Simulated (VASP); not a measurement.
Crystal: La3Mg.

```
CELL_PARAMETERS angstrom
5.13910 0.00000 0.00000
0.00000 5.13910 0.00000
0.00000 0.00000 5.13910
ATOMIC_POSITIONS crystal
La 0.50000 0.50000 0.00000
La 0.50000 0.00000 0.50000
La 0.00000 0.50000 0.50000
Mg 0.00000 0.00000 0.00000
```

* Program: VASP 6.6.1
* Task: relaxation of cell and atoms
* Functional: LDA
* Potentials or basis: VASP PAW LDA potentials, release 64 (La, Mg)
* Cutoff: 600 eV
* k mesh: 4 × 4 × 4
* Occupations: fermi-dirac, width 0.1 eV
* Spin: no spin polarisation

At the start: pressure -3.6 GPa; volume 33.93 Å³/atom.

Question: How do energy, volume and symmetry change on relaxing?

Answer: Over 3 steps the energy falls by 47.8 meV/atom and the volume is 30.11 Å³/atom (-11.2 %); space group Pm-3m (No. 221, to 0.1 Å) before and after.

Step by step:
| step | energy change (eV) | largest force (eV/Å) | pressure (GPa) | volume (Å³) |
| --- | --- | --- | --- | --- |
| 1 | 0.0000 | 0.0000 | -3.64 | 135.73 |
| 2 | -0.1909 | 0.0000 | -0.22 | 121.13 |
| 3 | -0.1913 | 0.0000 | -0.01 | 120.46 |

Final structure:
```yaml
crystal:
  lattice:
    - [4.93871, 0.00000, 0.00000]
    - [0.00000, 4.93871, 0.00000]
    - [0.00000, 0.00000, 4.93871]
  atoms:
    - { symbol: La, position: [0.50000, 0.50000, 0.00000] }
    - { symbol: La, position: [0.50000, 0.00000, 0.50000] }
    - { symbol: La, position: [0.00000, 0.50000, 0.50000] }
    - { symbol: Mg, position: [0.00000, 0.00000, 0.00000] }
```

Run time: the LDA cell relaxation behind this (4 atoms in its input) took 4 min of wall time on one MPI rank of Intel Xeon (Emerald Rapids). The command was `mpirun -np 1 vasp_std > vasp.out`. The host was shared, so the time is rough.
